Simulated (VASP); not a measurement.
# ZnIn2O4 (Fd-3m) in VASP: further runs

Runs on ZnIn2O4. Level: PBEsol. Tasks: single point.

Everything below comes from runs of VASP 6.6.1. Logs are shortened: lines on timing, memory, paths and dates and some standing lists are left out, and cuts for length are marked.

## Step 1: The cell of the first run

Symmetry: Fd-3m, No. 227, cubic system. Conventional cell: a = 9.010 Å, b = 9.010 Å, c = 9.010 Å, α = 90.00°, β = 90.00°, γ = 90.00°. Within 2.7 Å of Zn (site symmetry -43m) lie 4 O at 2.05 Å. In (site symmetry -3m) has 6 O at 2.20 Å within 2.9 Å. O (site symmetry 3m) has 1 Zn at 2.05 Å and 3 In at 2.20 Å within 2.7 Å.

## Step 2: Single point, PBEsol (volume scaled by 1.03, then relaxed in part)

Contents of INCAR:

```
ALGO     = Normal         # electronic algorithm
EDIFF    = 1E-6           # SCF threshold, eV
ENCUT    = 520            # plane-wave cutoff, eV
GGA      = PS             # functional
ISIF     = 2              # what is computed and relaxed
ISMEAR   = 0              # smearing method
LASPH    = T              # aspherical terms in the spheres
LCHARG   = F              # write CHGCAR
LREAL    = F              # projectors in reciprocal space
LWAVE    = F              # write WAVECAR
NBANDS   = 75             # bands
NELM     = 80             # most SCF steps
PREC     = Accurate       # precision mode
SIGMA    = 0.02           # smearing width, eV
```

Contents of KPOINTS:

```
k-points
0
Gamma
  6 6 6
```

Contents of POSCAR:

```
ZnIn2O4
1.0
    0.0000000000      4.5052404877      4.5052404877
    4.5052404877      0.0000000000      4.5052404877
    4.5052404877      4.5052404877      0.0000000000
Zn In O
2 4 8
Direct
    0.2500000000      0.2500000000      0.2500000000
    0.0000000000      0.0000000000      0.0000000000
    0.6250000000      0.6250000000      0.1250000000
    0.6250000000      0.1250000000      0.6250000000
    0.1250000000      0.6250000000      0.6250000000
    0.6250000000      0.6250000000      0.6250000000
    0.3812069235      0.3812069235      0.3812069235
    0.8563792296      0.3812069235      0.3812069235
    0.3812069235      0.8563792296      0.3812069235
    0.3812069235      0.3812069235      0.8563792296
    0.8687930765      0.8687930765      0.3936207704
    0.8687930765      0.3936207704      0.8687930765
    0.8687930765      0.8687930765      0.8687930765
    0.3936207704      0.8687930765      0.8687930765
```

Potentials or basis: VASP PAW PBE potentials, release 64 (Zn, In_d, O).

Run with:

```
cat potpaw_PBE.64/Zn/POTCAR potpaw_PBE.64/In_d/POTCAR potpaw_PBE.64/O/POTCAR > POTCAR
mpirun -np 1 vasp_std > vasp.out
```

OUTCAR:

```text
EDIFF = 1E-6
   ENCUT = 520
   GGA = PS
   ISIF = 2
   ISMEAR = 0
   LASPH = T
   LREAL = F
   NELM = 80
   PREC = Accurate

 ion  position               nearest neighbor table
   1  0.250  0.250  0.250-  10 2.05   9 2.05   8 2.05   7 2.05
   2  0.000  0.000  0.000-  11 2.05  12 2.05  14 2.05  13 2.05
   3  0.625  0.625  0.125-   7 2.20  13 2.20   9 2.20  12 2.20   8 2.20  14 2.20   6 3.19   4 3.19
                             5 3.19   6 3.19   4 3.19   5 3.19
   4  0.625  0.125  0.625-   7 2.20  13 2.20  10 2.20  11 2.20   8 2.20  14 2.20   6 3.19   3 3.19
                             3 3.19   5 3.19   6 3.19   5 3.19
   5  0.125  0.625  0.625-   7 2.20  13 2.20  10 2.20  11 2.20  12 2.20   9 2.20   6 3.19   3 3.19
                             4 3.19   3 3.19   4 3.19   6 3.19
   6  0.625  0.625  0.625-   8 2.20   9 2.20  10 2.20  11 2.20  12 2.20  14 2.20   3 3.19   4 3.19
                             5 3.19   3 3.19   4 3.19   5 3.19
   7  0.381  0.381  0.381-   1 2.05   3 2.20   4 2.20   5 2.20
   8  0.856  0.381  0.381-   1 2.05   6 2.20   4 2.20   3 2.20
   9  0.381  0.856  0.381-   1 2.05   6 2.20   5 2.20   3 2.20
  10  0.381  0.381  0.856-   1 2.05   6 2.20   5 2.20   4 2.20
  11  0.869  0.869  0.394-   2 2.05   6 2.20   5 2.20   4 2.20
  12  0.869  0.394  0.869-   2 2.05   6 2.20   5 2.20   3 2.20
  13  0.869  0.869  0.869-   2 2.05   3 2.20   4 2.20   5 2.20
  14  0.394  0.869  0.869-   2 2.05   6 2.20   4 2.20   3 2.20

  LATTYP: Found a face centered cubic cell.
 ALAT       =     9.0104809754

  Lattice vectors:

 A1 = (   0.0000000000,   4.5052404877,   4.5052404877)
 A2 = (   4.5052404877,   0.0000000000,   4.5052404877)
 A3 = (   4.5052404877,   4.5052404877,   0.0000000000)

Analysis of symmetry for initial positions (statically):
=====================================================================
 Subroutine PRICEL returns:
 Original cell was already a primitive cell.

 Routine SETGRP: Setting up the symmetry group for a
 face centered cubic supercell.

 Subroutine GETGRP returns: Found 48 space group operations
 (whereof 24 operations were pure point group operations)
 out of a pool of 48 trial point group operations.

The static configuration has the point symmetry T_d .
 The point group associated with its full space group is O_h .

Analysis of symmetry for dynamics (positions and initial velocities):
=====================================================================
 Subroutine PRICEL returns:
 Original cell was already a primitive cell.

 Routine SETGRP: Setting up the symmetry group for a
 face centered cubic supercell.

 Subroutine GETGRP returns: Found 48 space group operations
 (whereof 24 operations were pure point group operations)
 out of a pool of 48 trial point group operations.

The dynamic configuration has the point symmetry T_d .
 The point group associated with its full space group is O_h .

 Subroutine INISYM returns: Found 48 space group operations
 (whereof 24 operations are pure point group operations),
 and found     1 'primitive' translations

----------------------------------------------------------------------------------------

                                     Primitive cell

  volume of cell :     182.8875

  direct lattice vectors                    reciprocal lattice vectors
     0.000000000  4.505240488  4.505240488    -0.110981867  0.110981867  0.110981867
     4.505240488  0.000000000  4.505240488     0.110981867 -0.110981867  0.110981867
     4.505240488  4.505240488  0.000000000     0.110981867  0.110981867 -0.110981867

  length of vectors
     6.371372199  6.371372199  6.371372199     0.192226232  0.192226232  0.192226232

  position of ions in fractional coordinates (direct lattice)
     0.250000000  0.250000000  0.250000000
     0.000000000  0.000000000  0.000000000
     0.625000000  0.625000000  0.125000000
     0.625000000  0.125000000  0.625000000
     0.125000000  0.625000000  0.625000000
     0.625000000  0.625000000  0.625000000
     0.381206924  0.381206924  0.381206924
     0.856379230  0.381206924  0.381206924
     0.381206924  0.856379230  0.381206924
     0.381206924  0.381206924  0.856379230
     0.868793076  0.868793076  0.393620770
     0.868793076  0.393620770  0.868793076
     0.868793076  0.868793076  0.868793076
     0.393620770  0.868793076  0.868793076

  ion indices of the primitive-cell ions
   primitive index   ion index
                 1           1
                 2           2
[... 27 lines left out ...]

  Length of vectors
     0.032037705  0.032037705  0.032037705

  Shift w.r.t. Gamma in fractional coordinates (k-lattice)
     0.000000000  0.000000000  0.000000000

 Subroutine IBZKPT returns following result:
 ===========================================

 Found     16 irreducible k-points:

 Following reciprocal coordinates:
            Coordinates               Weight
  0.000000  0.000000  0.000000      1.000000
  0.166667  0.000000  0.000000      8.000000
[... 23 lines left out ...]
   ENCUT  =  520.0 eV  38.22 Ry    6.18 a.u.  11.85 11.85 11.85*2*pi/ulx,y,z
   NELM   =     80;   NELMIN=  2; NELMDL= -5     # of ELM steps
   EDIFF  = 0.1E-05   stopping-criterion for ELM
   LREAL  =      F    real-space projection
   EDIFFG = 0.1E-04   stopping-criterion for IOM
   NSW    =      0    number of steps for IOM
   IBRION =     -1    ionic relax: 0-MD 1-quasi-New 2-CG
   NFREE  =      0    steps in history (QN), initial steepest desc. (CG)
   ISIF   =      2    stress and relaxation
   ISYM   =      2    0-nonsym 1-usesym 2-fastsym
   POTIM  = 0.5000    time-step for ionic-motion
   TEBEG  =    0.0;   TEEND  =   0.0 temperature during run
   PSTRESS=    0.0 pullay stress
   NELECT =     124.0000    total number of electrons
   NUPDOWN=      -1.0000    fix difference up-down
   EMIN   =  10.00;   EMAX   =-10.00  energy-range for DOS
   EFERMI =   0.00;   METHOD = LEGACY
   ISMEAR =     0;   SIGMA  =   0.02  broadening in eV -4-tet -1-fermi 0-gaus
   EFERMI_NEDOS =   21; number of points for ismear=-14 and -15
   IALGO  =     38    algorithm
   IMIX   =      4    mixing-type and parameters
     AMIX     =   0.40;   BMIX     =  1.00
     AMIX_MAG =   1.60;   BMIX_MAG =  1.00
  volume/ion in A,a.u.               =      13.06        88.16
  Fermi-wavevector in a.u.,A,eV,Ry     =   1.438205  2.717813 28.142742  2.068433
  Thomas-Fermi vector in A             =   2.557197
   LORBIT       =      0    0 simple, 1 ext, 2 COOP (PROOUT), +10 PAW based schemes
   GGA     = PS    functional components
   LHFCALC =     F    Hartree Fock is set to
   AEXX    =    0.0000 exact exchange contribution
   IVDW    =     0    specifies the selected vdW correction
   LEPSILON=     F    determine dielectric tensor
   LRPA    =     F    only Hartree local field effects (RPA)
 non-spin polarized calculation
 Gauss-broadening in eV      SIGMA  =   0.02
  energy-cutoff  :      520.00
  volume of cell :      182.89
 maximum number of plane-waves:      4957
   NGX = 23   NGY = 23   NGZ = 23

 number of electron     123.9999957 magnetization

 Free energy of the ion-electron system (eV)
  ---------------------------------------------------
  ext. energy  EPLUGINS =         0.00000000
  ---------------------------------------------------
  free energy    TOTEN  =       -78.56369138 eV

  energy without entropy =      -78.56369138  energy(sigma->0) =      -78.56369138

 E-fermi :   3.7134     XC(G=0): -11.1053

 val. band max:        3.5900621509   @ k =   0.5000   0.0000   0.0000
 cond. band min:       4.7263381955   @ k =   0.0000   0.0000   0.0000
 fundamental gap:      1.1362760446
 Fermi energy:         3.7133810835

 k-point     1 :       0.0000    0.0000    0.0000
  band No.  band energies     occupation
      1     -13.8332      2.00000
      2     -13.1899      2.00000
      3     -13.1899      2.00000
      4     -13.1899      2.00000
      5     -12.8388      2.00000
      6     -12.6781      2.00000
[... 1221 lines left out ...]
     73      12.9217      0.00000
     74      12.9218      0.00000
 [bands above 74 left out]

------------------------ aborting loop because EDIFF is reached ----------------------------------------

  FORCE on cell =-STRESS in cart. coord.  units (eV):
  Direction    XX          YY          ZZ          XY          YZ          ZX
  --------------------------------------------------------------------------------------
  -------------------------------------------------------------------------------------
  Total       -4.1371940     -4.1371940     -4.1371940      0.0000000      0.0000000      0.0000000
  in kB      -36.2437013    -36.2437013    -36.2437013      0.0000000      0.0000000      0.0000000
  external PRESSURE =     -36.2437013 kB  Pullay stress =       0.0000000 kB

 VOLUME and BASIS-vectors are now :
 -----------------------------------------------------------------------------
  energy-cutoff  :      520.00
  volume of cell :      182.89
      direct lattice vectors                 reciprocal lattice vectors
     0.000000000  4.505240488  4.505240488    -0.110981867  0.110981867  0.110981867
     4.505240488  0.000000000  4.505240488     0.110981867 -0.110981867  0.110981867
     4.505240488  4.505240488  0.000000000     0.110981867  0.110981867 -0.110981867

 POSITION                                       TOTAL-FORCE (eV/Angst)
 -----------------------------------------------------------------------------------
      2.25262      2.25262      2.25262         0.000000      0.000000      0.000000
      0.00000      0.00000      0.00000         0.000000      0.000000      0.000000
      3.37893      3.37893      5.63155         0.000000      0.000000      0.000000
      3.37893      5.63155      3.37893         0.000000      0.000000      0.000000
      5.63155      3.37893      3.37893         0.000000      0.000000      0.000000
      5.63155      5.63155      5.63155         0.000000      0.000000      0.000000
      3.43486      3.43486      3.43486        -0.005795     -0.005795     -0.005795
      3.43486      5.57562      5.57562        -0.005795      0.005795      0.005795
      5.57562      3.43486      5.57562         0.005795     -0.005795      0.005795
      5.57562      5.57562      3.43486         0.005795      0.005795     -0.005795
      5.68748      5.68748      7.82824        -0.005795     -0.005795      0.005795
      5.68748      7.82824      5.68748        -0.005795      0.005795     -0.005795
      7.82824      7.82824      7.82824         0.005795      0.005795      0.005795
      7.82824      5.68748      5.68748         0.005795     -0.005795     -0.005795
 -----------------------------------------------------------------------------------
    total drift:                                0.000000      0.000000      0.000000

  FREE ENERGIE OF THE ION-ELECTRON SYSTEM (eV)
  ---------------------------------------------------
  free  energy   TOTEN  =       -78.5636913770 eV

  energy  without entropy=      -78.5636913770  energy(sigma->0) =      -78.56369138
```

Run time: 2.2 min. Hardware: 1 thread of Intel Xeon 6975P-C (Granite Rapids), shared host; peak memory 0.41 GiB.

What came out:

| Property | Result |
| --- | --- |
| Free energy | -78.5637 eV |
| Pressure | -3.6 GPa |
| Largest force | 0.010 eV/Å |
| Band gap on the k mesh | 1.14 eV, indirect (least direct gap 1.14 eV) |

Forces in eV/Å, atoms in the order of the input:
```
Zn   0.000  0.000  0.000
Zn   0.000  0.000  0.000
In   0.000  0.000  0.000
In   0.000  0.000  0.000
In   0.000  0.000  0.000
In   0.000  0.000  0.000
O   -0.006 -0.006 -0.006
O   -0.006  0.006  0.006
O    0.006 -0.006  0.006
O    0.006  0.006 -0.006
O   -0.006 -0.006  0.006
O   -0.006  0.006 -0.006
O    0.006  0.006  0.006
O    0.006 -0.006 -0.006
```

Levels at points of the mesh, in eV from the valence-band top:
```tsv
k point	band 58	band 59	band 60	band 61	band 62	band 63	band 64	band 65	band 66	band 67
(0.00, 0.00, 0.00)	-0.11	-0.11	-0.11	-0.01	-0.01	1.14	4.54	5.37	5.37	5.37
(0.50, 0.00, 0.00)	-0.40	-0.40	-0.39	0.00	0.00	3.82	4.14	6.30	6.30	6.45
(0.50, 0.50, 0.00)	-0.84	-0.33	-0.33	-0.10	-0.10	4.67	4.67	6.30	6.30	6.46
```

Caveat: the cell differs from its parent crystal (volume scaled by 1.03, then relaxed in part); the PAW data sets were made with another functional, which shifts forces and pressure a little; spin-orbit coupling is left out, which moves the levels of the heavy elements.

## Step 3: Single point, PBEsol

This run uses another cell than the first one, of 13.26 Å³/atom, 1.015 times its volume.

Contents of INCAR:

```
  ALGO = Normal
  EDIFF = 1E-6
  ENCUT = 520
  GGA = PS
  ISIF = 2
  ISMEAR = 0
  LASPH = True
  LCHARG = True
  LELF = True
  LREAL = False
  LVHAR = True
  LWAVE = False
  NBANDS = 75
  NELM = 60
  PREC = Accurate
  SIGMA = 0.02
```

KPOINTS is that of step 2.

Contents of POSCAR:

```
ZnIn2O4
1.0
    0.0000000000      4.5275800000      4.5275800000
    4.5275800000      0.0000000000      4.5275800000
    4.5275800000      4.5275800000      0.0000000000
Zn In O
2 4 8
Direct
    0.2500000000      0.2500000000      0.2500000000
    0.0000000000      0.0000000000      0.0000000000
    0.6250000000      0.6250000000      0.1250000000
    0.6250000000      0.1250000000      0.6250000000
    0.1250000000      0.6250000000      0.6250000000
    0.6250000000      0.6250000000      0.6250000000
    0.3811050000      0.3811050000      0.3811050000
    0.8566850000      0.3811050000      0.3811050000
    0.3811050000      0.8566850000      0.3811050000
    0.3811050000      0.3811050000      0.8566850000
    0.8688950000      0.8688950000      0.3933150000
    0.8688950000      0.3933150000      0.8688950000
    0.8688950000      0.8688950000      0.8688950000
    0.3933150000      0.8688950000      0.8688950000
```

Potentials or basis: VASP PAW PBE potentials, release 64 (Zn, In_d, O).

Run with:

```
cat potpaw_PBE.64/Zn/POTCAR potpaw_PBE.64/In_d/POTCAR potpaw_PBE.64/O/POTCAR > POTCAR
mpirun -np 1 vasp_std > vasp.out
```

It took 2.3 min on 1 thread of Intel Xeon 6975P-C (Granite Rapids), shared host; peak memory 0.42 GiB.

It converged, with:

- Free energy: -78.4866 eV
- Pressure: -5.7 GPa
- Largest force: 0.095 eV/Å
- Band gap on the k mesh: 1.06 eV, indirect (least direct gap 1.07 eV)

Forces on the atoms (eV/Å):
```
Zn   0.000  0.000  0.000
Zn   0.000  0.000  0.000
In   0.000  0.000  0.000
In   0.000  0.000  0.000
In   0.000  0.000  0.000
In   0.000  0.000  0.000
O    0.055  0.055  0.055
O    0.055 -0.055 -0.055
O   -0.055  0.055 -0.055
O   -0.055 -0.055  0.055
O    0.055  0.055 -0.055
O    0.055 -0.055  0.055
O   -0.055 -0.055 -0.055
O   -0.055  0.055  0.055
```

Levels at points of the mesh, in eV from the valence-band top:
| k point | band 58 | band 59 | band 60 | band 61 | band 62 | band 63 | band 64 | band 65 | band 66 | band 67 |
| --- | --- | --- | --- | --- | --- | --- | --- | --- | --- | --- |
| (0.00, 0.00, 0.00) | -0.11 | -0.11 | -0.11 | -0.01 | -0.01 | 1.06 | 4.46 | 5.27 | 5.27 | 5.27 |
| (0.50, 0.00, 0.00) | -0.39 | -0.39 | -0.38 | 0.00 | 0.00 | 3.73 | 4.05 | 6.16 | 6.16 | 6.36 |
| (0.50, 0.50, 0.00) | -0.83 | -0.33 | -0.33 | -0.09 | -0.09 | 4.57 | 4.57 | 6.21 | 6.21 | 6.32 |

Caveat: the PAW data sets were made with another functional, which shifts forces and pressure a little; spin-orbit coupling is left out, which moves the levels of the heavy elements.

## Step 4: Single point, PBEsol (volume scaled by 1.06, then relaxed in part)

Contents of INCAR:

```
  ALGO = Normal
  EDIFF = 1E-6
  ENCUT = 520
  GGA = PS
  ISIF = 2
  ISMEAR = 0
  LASPH = T
  LCHARG = F
  LREAL = F
  LWAVE = F
  NBANDS = 75
  NELM = 100
  PREC = Accurate
  SIGMA = 0.02
```

KPOINTS is that of step 3.

Contents of POSCAR:

```
ZnIn2O4
1.0
    0.0000000000      4.5485627654      4.5485627654
    4.5485627654      0.0000000000      4.5485627654
    4.5485627654      4.5485627654      0.0000000000
Zn In O
2 4 8
Direct
    0.2500000000      0.2500000000      0.2500000000
    0.0000000000      0.0000000000      0.0000000000
    0.6250000000      0.6250000000      0.1250000000
    0.6250000000      0.1250000000      0.6250000000
    0.1250000000      0.6250000000      0.6250000000
    0.6250000000      0.6250000000      0.6250000000
    0.3817794176      0.3817794176      0.3817794176
    0.8546617471      0.3817794176      0.3817794176
    0.3817794176      0.8546617471      0.3817794176
    0.3817794176      0.3817794176      0.8546617471
    0.8682205824      0.8682205824      0.3953382529
    0.8682205824      0.3953382529      0.8682205824
    0.8682205824      0.8682205824      0.8682205824
    0.3953382529      0.8682205824      0.8682205824
```

Run with:

```
cat potpaw_PBE.64/Zn/POTCAR potpaw_PBE.64/In_d/POTCAR potpaw_PBE.64/O/POTCAR > POTCAR
mpirun -np 1 vasp_std > vasp.out
```

It took 2.2 min on 1 thread of Intel Xeon 6975P-C (Granite Rapids), shared host; peak memory 0.42 GiB.

The run converged. Its results:

- Free energy: -78.3889 eV
- Pressure: -7.1 GPa
- Largest force: 0.012 eV/Å
- Band gap on the k mesh: 1.01 eV, indirect (least direct gap 1.02 eV)

Forces on the atoms (eV/Å):
```
Zn   0.000  0.000  0.000
Zn   0.000  0.000  0.000
In   0.000  0.000  0.000
In   0.000  0.000  0.000
In   0.000  0.000  0.000
In   0.000  0.000  0.000
O   -0.007 -0.007 -0.007
O   -0.007  0.007  0.007
O    0.007 -0.007  0.007
O    0.007  0.007 -0.007
O   -0.007 -0.007  0.007
O   -0.007  0.007 -0.007
O    0.007  0.007  0.007
O    0.007 -0.007 -0.007
```

Levels at points of the mesh, in eV from the valence-band top:
| k point | band 58 | band 59 | band 60 | band 61 | band 62 | band 63 | band 64 | band 65 | band 66 | band 67 |
| --- | --- | --- | --- | --- | --- | --- | --- | --- | --- | --- |
| (0.00, 0.00, 0.00) | -0.09 | -0.09 | -0.09 | -0.01 | -0.01 | 1.01 | 4.40 | 5.26 | 5.26 | 5.26 |
| (0.50, 0.00, 0.00) | -0.39 | -0.39 | -0.35 | 0.00 | 0.00 | 3.68 | 3.99 | 6.14 | 6.14 | 6.20 |
| (0.50, 0.50, 0.00) | -0.81 | -0.33 | -0.33 | -0.08 | -0.08 | 4.53 | 4.53 | 6.08 | 6.08 | 6.29 |

Caveat: the cell differs from its parent crystal (volume scaled by 1.06, then relaxed in part); the PAW data sets were made with another functional, which shifts forces and pressure a little; spin-orbit coupling is left out, which moves the levels of the heavy elements.

## Step 5: The runs side by side

```csv
cell,gap on the mesh (eV),pressure (GPa),largest force (eV/Å)
"a = 6.371 Å, angles 60.0°, 14 atoms",1.14,-3.6,0.01
"a = 6.403 Å, angles 60.0°, 14 atoms",1.06,-5.7,0.10
"a = 6.433 Å, angles 60.0°, 14 atoms",1.01,-7.1,0.01
```

Alike in all rows: task single point; level PBEsol; potentials or basis VASP PAW PBE potentials, release 64 (Zn, In_d, O); no spin polarisation; k mesh 6 × 6 × 6; cutoff (eV) 520; smearing gaussian 0.02 eV.

Caveats: the PAW data sets were made with another functional, which shifts forces and pressure a little; spin-orbit coupling is left out, which moves the levels of the heavy elements.

Absolute energies hang on the potentials; compare differences alone.
